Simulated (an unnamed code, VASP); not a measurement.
# MnCl2 in two plane-wave programs, part 3 of 3

One calculation is typed for both programs; each brings its own data sets and cutoff. How far apart do they land?  The structure shown is the end of the VASP relaxation below.

VASP 6.6.1 and the unnamed code.

So far: The starting structure; VASP: relaxation, r2SCAN; the unnamed code: single point, r2SCAN; Differences.

## (5) the unnamed code: band structure, r2SCAN

Level of this step: the unnamed code beside VASP: Kohn-Sham DFT, plane waves, r2SCAN (unnamed code).

The same path points are solved in both programs, so levels can be compared one by one.

File input.yaml:

```yaml
crystal:
  lattice:
    - [3.686, 0.0, 0.0]
    - [-1.843, 3.192169638, 0.0]
    - [0.0, 0.0, 23.735]
  atoms:
    - { symbol: Cl, position: [0.0, 0.0, 0.6813070307] }
    - { symbol: Cl, position: [0.666666667, 0.333333333, 0.5647491416] }
    - { symbol: Cl, position: [0.333333333, 0.666666667, 0.4352508584] }
    - { symbol: Cl, position: [0.0, 0.0, 0.3186929693] }
    - { symbol: Mn, position: [0.333333333, 0.666666667, 0.6229530419], spin: 4.0 }
    - { symbol: Mn, position: [0.666666667, 0.333333333, 0.3770469581], spin: 4.0 }
hamiltonian:
  xc: r2scan
  pseudopotentials: { kind: paw }
magnetization:
  spin_polarized: true
kpoints:
  mp_grid: { grid: [9, 9, 1] }
  band_path:
    path:
      - [0.0, 0.0, 0.0]
      - [0.03846, 0.0, 0.0]
      - [0.07692, 0.0, 0.0]
      - [0.15385, 0.0, 0.0]
      - [0.19231, 0.0, 0.0]
      - [0.26923, 0.0, 0.0]
      - [0.30769, 0.0, 0.0]
      - [0.34615, 0.0, 0.0]
      - [0.42308, 0.0, 0.0]
      - [0.46154, 0.0, 0.0]
      - [0.5, 0.0, 0.0]
      - [0.48718, 0.02564, 0.0]
      - [0.47436, 0.05128, 0.0]
      - [0.44872, 0.10256, 0.0]
      - [0.4359, 0.12821, 0.0]
      - [0.41026, 0.17949, 0.0]
      - [0.39744, 0.20513, 0.0]
      - [0.37179, 0.25641, 0.0]
      - [0.35897, 0.28205, 0.0]
      - [0.34615, 0.30769, 0.0]
      - [0.33333, 0.33333, 0.0]
      - [0.30769, 0.30769, 0.0]
      - [0.25641, 0.25641, 0.0]
      - [0.23077, 0.23077, 0.0]
      - [0.20513, 0.20513, 0.0]
      - [0.15385, 0.15385, 0.0]
      - [0.12821, 0.12821, 0.0]
      - [0.07692, 0.07692, 0.0]
      - [0.05128, 0.05128, 0.0]
      - [0.0, 0.0, 0.0]
    npoints: 1
scf:
  occupations: { method: gaussian, width: 0.05 }
  n_extra_bands: 15
efield:
  axis: 3
  dipole_correction: true
  ramp_width: 0.04
output:
  forces: true
  eigenvalues: true
```

Command:

```
$ dft run input.yaml --threads 4 --pin off --max-ram 9216MiB --backend cpu --events-out ev --progress --plain --runs-dir out
```

Numbers of over 12 decimals in the logs are rounded to 6 here.

Output:

```text
[...]
Crystal: 6 atoms, lattice volume = 279.274 Å³
Basis set: ecut = 500 eV, 7119 PW (Γ), exchange–correlation on 108×108×720 points (64 copies of the dense FFT grid, shifted against one another)
Bands: 44, of which v1, the nominal top of the filled ones, is band 29 counted from 1 (28 counted from 0)
[...]
k-point 1 ↑: bands = [... 25 lower, -3.2630, -3.1672, -3.1326, -2.9439, -2.8376, -1.6065, -1.5739, -1.4341, ... 11 higher]
  k-point 2 ↑: bands = [... 25 lower, -3.3719, -3.0694, -3.0380, -2.9342, -2.8270, -1.9454, -1.7593, -1.5149, ... 11 higher]
  k-point 11 ↓: bands = [... 25 lower, 2.2258, 2.4175, 2.4251, 2.4264, 2.4264, 3.0548, 3.1276, 3.1276, ... 11 higher]
[key lines of the parts left out:]
SCF converged after 22 iterations
Magnetization: 10.0000 μB (34.0000 up, 24.0000 down)
Free energy (F): -12151.736376 eV
Fermi energy:    0.083709 eV
Dipole field:    D = -0.000000 V/Å  (p = -0.000000 e·Å, saw-weighted, corrected)
Work function:   Φ+ = 5.4191 eV   Φ− = 5.4191 eV
```

Wall time 43 s (4 threads of Arm Neoverse V2, shared host); peak memory 1.3 GiB.

## (6) VASP: band structure, r2SCAN

The same cell, functional, mesh and smearing now go to VASP, with its own data sets and cutoff.

File INCAR:

```
SYSTEM = MnCl2
PREC = Normal
ENCUT = 300
EDIFF = 1E-06
NELM = 120
ISMEAR = 0
SIGMA = 0.05
LREAL = .FALSE.
ALGO = Normal
METAGGA = R2SCAN
LASPH = .TRUE.
NBANDS = 45
ISPIN = 2
MAGMOM = 0 0 0 0 4 4
LMAXMIX = 4
LORBIT = 11
LWAVE = .FALSE.
LCHARG = .TRUE.
IDIPOL = 3
LDIPOL = .TRUE.
DIPOL = 0.5 0.5 0.5
LVHAR = .TRUE.
LVACPOTAV = .TRUE.
LELF = .TRUE.
NEDOS = 1500
```

File POSCAR:

```
MnCl2
1.0
    3.6860000000      0.0000000000      0.0000000000
   -1.8430000000      3.1921696380      0.0000000000
    0.0000000000      0.0000000000     23.7350000000
Cl Mn
4 2
Direct
    0.0000000000      0.0000000000      0.6813070307
    0.6666666670      0.3333333330      0.5647491416
    0.3333333330      0.6666666670      0.4352508584
    0.0000000000      0.0000000000      0.3186929693
    0.3333333330      0.6666666670      0.6229530419
    0.6666666670      0.3333333330      0.3770469581
```

File KPOINTS:

```
Automatic mesh
0
Gamma
9 9 1
0 0 0
```

File KPOINTS_OPT:

```
Line mode
14
Line-mode
Reciprocal
  0.00000000   0.00000000   0.00000000 GAMMA
  0.50000000   0.00000000   0.00000000 M

  0.50000000   0.00000000   0.00000000 M
  0.33333333   0.33333333   0.00000000 K

  0.33333333   0.33333333   0.00000000 K
  0.00000000   0.00000000   0.00000000 GAMMA
```

Potentials, in the order of the species: Cl and Mn (PBE family, release 64).

Command:

```
$ mpirun -np 2 vasp_std
```

Output:

```text
[banner, memory and clock lines left out]
running    2 mpi-ranks, on    1 nodes
[...]
[... a notice as in an earlier step ...]

 LDA part: xc-table for (None), standard interpolation
|                                                                             |
|           W    W    AA    RRRRR   N    N  II  N    N   GGGG   !!!           |
|           W    W   A  A   R    R  NN   N  II  NN   N  G    G  !!!           |
|           W    W  A    A  R    R  N N  N  II  N N  N  G       !!!           |
|           W WW W  AAAAAA  RRRRR   N  N N  II  N  N N  G  GGG   !            |
|           WW  WW  A    A  R   R   N   NN  II  N   NN  G    G                |
|           W    W  A    A  R    R  N    N  II  N    N   GGGG   !!!           |
|                                                                             |
|     The number of bands has been changed from the values supplied in        |
|     The orbitals not found in the WAVECAR file will be initialized with     |
|     random numbers, which is usually adequate. For correlated               |
[...]
1 F= -.63339039E+02 E0= -.63339039E+02  d E =-.603190E-12  mag=     9.9998
 Start KPOINTS_OPT (optional k-point list driver)
k-point batch [1-12\42]
       N       E                     dE             ncg
DAV:   1     0.868408001789E+02   -0.43889E+04     2208
DAV:   2    -0.329514095980E+04   -0.33820E+04     2542
DAV:   3    -0.371007291258E+04   -0.41493E+03     2744
DAV:   4    -0.372479384212E+04   -0.14721E+02     2734
DAV:   5    -0.372532798223E+04   -0.53414E+00     3102
DAV:   6    -0.372535267741E+04   -0.24695E-01     2948
DAV:   7    -0.372535344114E+04   -0.76373E-03     3228
DAV:   8    -0.372535346605E+04   -0.24908E-04     2694
DAV:   9    -0.372535346625E+04   -0.19954E-06     2000
[...]
k-point batch [37-42\42]
       N       E                     dE             ncg
DAV:   1     0.507893100506E+04   -0.50824E+03     1104
DAV:   2     0.333158312482E+04   -0.17473E+04     1296
DAV:   3     0.311110497106E+04   -0.22048E+03     1360
DAV:   4     0.310352221194E+04   -0.75828E+01     1374
DAV:   5     0.310323175997E+04   -0.29045E+00     1534
DAV:   6     0.310321783758E+04   -0.13922E-01     1510
DAV:   7     0.310321738271E+04   -0.45487E-03     1608
DAV:   8     0.310321738010E+04   -0.26052E-05     1380
DAV:   9     0.310321738002E+04   -0.81222E-07     1002
```

From OUTCAR (step 6):

```text
  Total       -0.0128409     -0.0128409      0.0695712      0.0000000      0.0000000      0.0000000
  in kB       -0.0736672     -0.0736672      0.3991254      0.0000000      0.0000000      0.0000000
  external PRESSURE =       0.0839304 kB  Pullay stress =       0.0000000 kB

 POSITION                                       TOTAL-FORCE (eV/Angst)
 -----------------------------------------------------------------------------------
      0.00000      0.00000     16.17082        -0.000000      0.000000      0.016919
      1.84300      1.06406     13.40432        -0.000000     -0.000000      0.019313
     -0.00000      2.12811     10.33068         0.000000      0.000000     -0.019313
      0.00000      0.00000      7.56418         0.000000      0.000000     -0.016919
     -0.00000      2.12811     14.78579         0.000000     -0.000000      0.020846
      1.84300      1.06406      8.94921         0.000000      0.000000     -0.020846
 -----------------------------------------------------------------------------------
    total drift:                                0.000000      0.000000      0.000000

  FREE ENERGIE OF THE ION-ELECTRON SYSTEM (eV)
  ---------------------------------------------------
  free  energy   TOTEN  =       -63.3390394401 eV

  energy  without entropy=      -63.3390394401  energy(sigma->0) =      -63.33903944

[... 2 parts as in an earlier step ...]

[... 2 further parts left out ...]
[key lines of the parts left out:]
E-fermi :  -2.6096
```

With spin, VASP writes an ELF for each channel.

## (7) Differences

Both answers:

```
          quantity  unnamed  VASP  difference
 total moment (μB)   10.00  10.00        0.00
moment on Mn6 (μB)    4.46   4.53       -0.07
moment on Mn5 (μB)    4.46   4.53       -0.07
moment on Cl2 (μB)    0.10   0.09       +0.01
moment on Cl3 (μB)    0.10   0.09       +0.01
moment on Cl4 (μB)    0.10   0.09       +0.01
moment on Cl1 (μB)    0.10   0.09       +0.01
```

At this near-relaxed geometry the largest component of a force difference is 7 meV/Å.

## (8) Outcome

```json
{"difference in gap on the k mesh (single point, r2SCAN)": "-0.0047 eV", "difference in moment on Mn6 (band structure, r2SCAN)": "-0.066 μB"}
```

In words: The difference in gap on the k mesh is -0.0047 eV (single point, r2SCAN), within the 0.08 eV picked in this series as the mark of a large difference. How closely two codes agree says nothing of how well the functional describes the real material.

[Lines on the potential files, build, host, timing and source positions are cut from VASP's logs without a mark.]

[Logs are printed without paths, hosts, clocks, repeated set-up lines and the standing remarks that a program may print on its own settings, such as how far it seeks lower states.]

[Hosts, paths, dates, database ids (printed as entryN), source tags and the programs' standing remarks are cut or masked in the printed files.]
